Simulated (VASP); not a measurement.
Input of a VASP 6.6.1 run:

The input POSCAR:

```
Li
1.0
    0.0000000000      2.1882032983      2.1882032983
    2.1882032983      0.0000000000      2.1882032983
    2.1882032983      2.1882032983      0.0000000000
Li
1
Direct
    0.0000000000      0.0000000000      0.0000000000
```

File INCAR.step1:

```
SYSTEM = Li
PREC = Accurate
ENCUT = 520
ISMEAR = 0
SIGMA = 0.1
LREAL = .FALSE.
LASPH = .TRUE.
NELM = 100
NBANDS = 8
GGA = PE
ALGO = Normal
EDIFF = 1E-4
LWAVE = .TRUE.
LCHARG = .FALSE.
```

Contents of INCAR.step2:

```
SYSTEM = Li
PREC = Accurate
ENCUT = 520
EDIFF = 1E-6
ISMEAR = 0
SIGMA = 0.1
LREAL = .FALSE.
LASPH = .TRUE.
NELM = 100
ALGO = Normal
ISIF = 2
LWAVE = .FALSE.
LCHARG = .TRUE.
METAGGA = R2SCAN
LMIXTAU = .TRUE.
LELF = .TRUE.
LVHAR = .TRUE.
NBANDS = 8
ISTART = 1
```

File KPOINTS:

```
regular mesh
0
G
  16 16 16
  0 0 0
```

Potentials or basis: VASP PAW PBE potentials, release 64 (Li_sv).

Launch:

```bash
$ cat potpaw_PBE.64/Li_sv/POTCAR > POTCAR
$ cp INCAR.step1 INCAR
$ mpirun -np 1 vasp_std > vasp.out
$ cp INCAR.step2 INCAR
$ mpirun -np 1 vasp_std > vasp.out
```

Q: Estimate the band gap on the k mesh.

A: None (metal or under the smearing width).

The r2SCAN single point behind this needed 1.8 min on one MPI rank of AMD EPYC 7R43 (Zen 3). The host was shared with other jobs, which can slow a run.
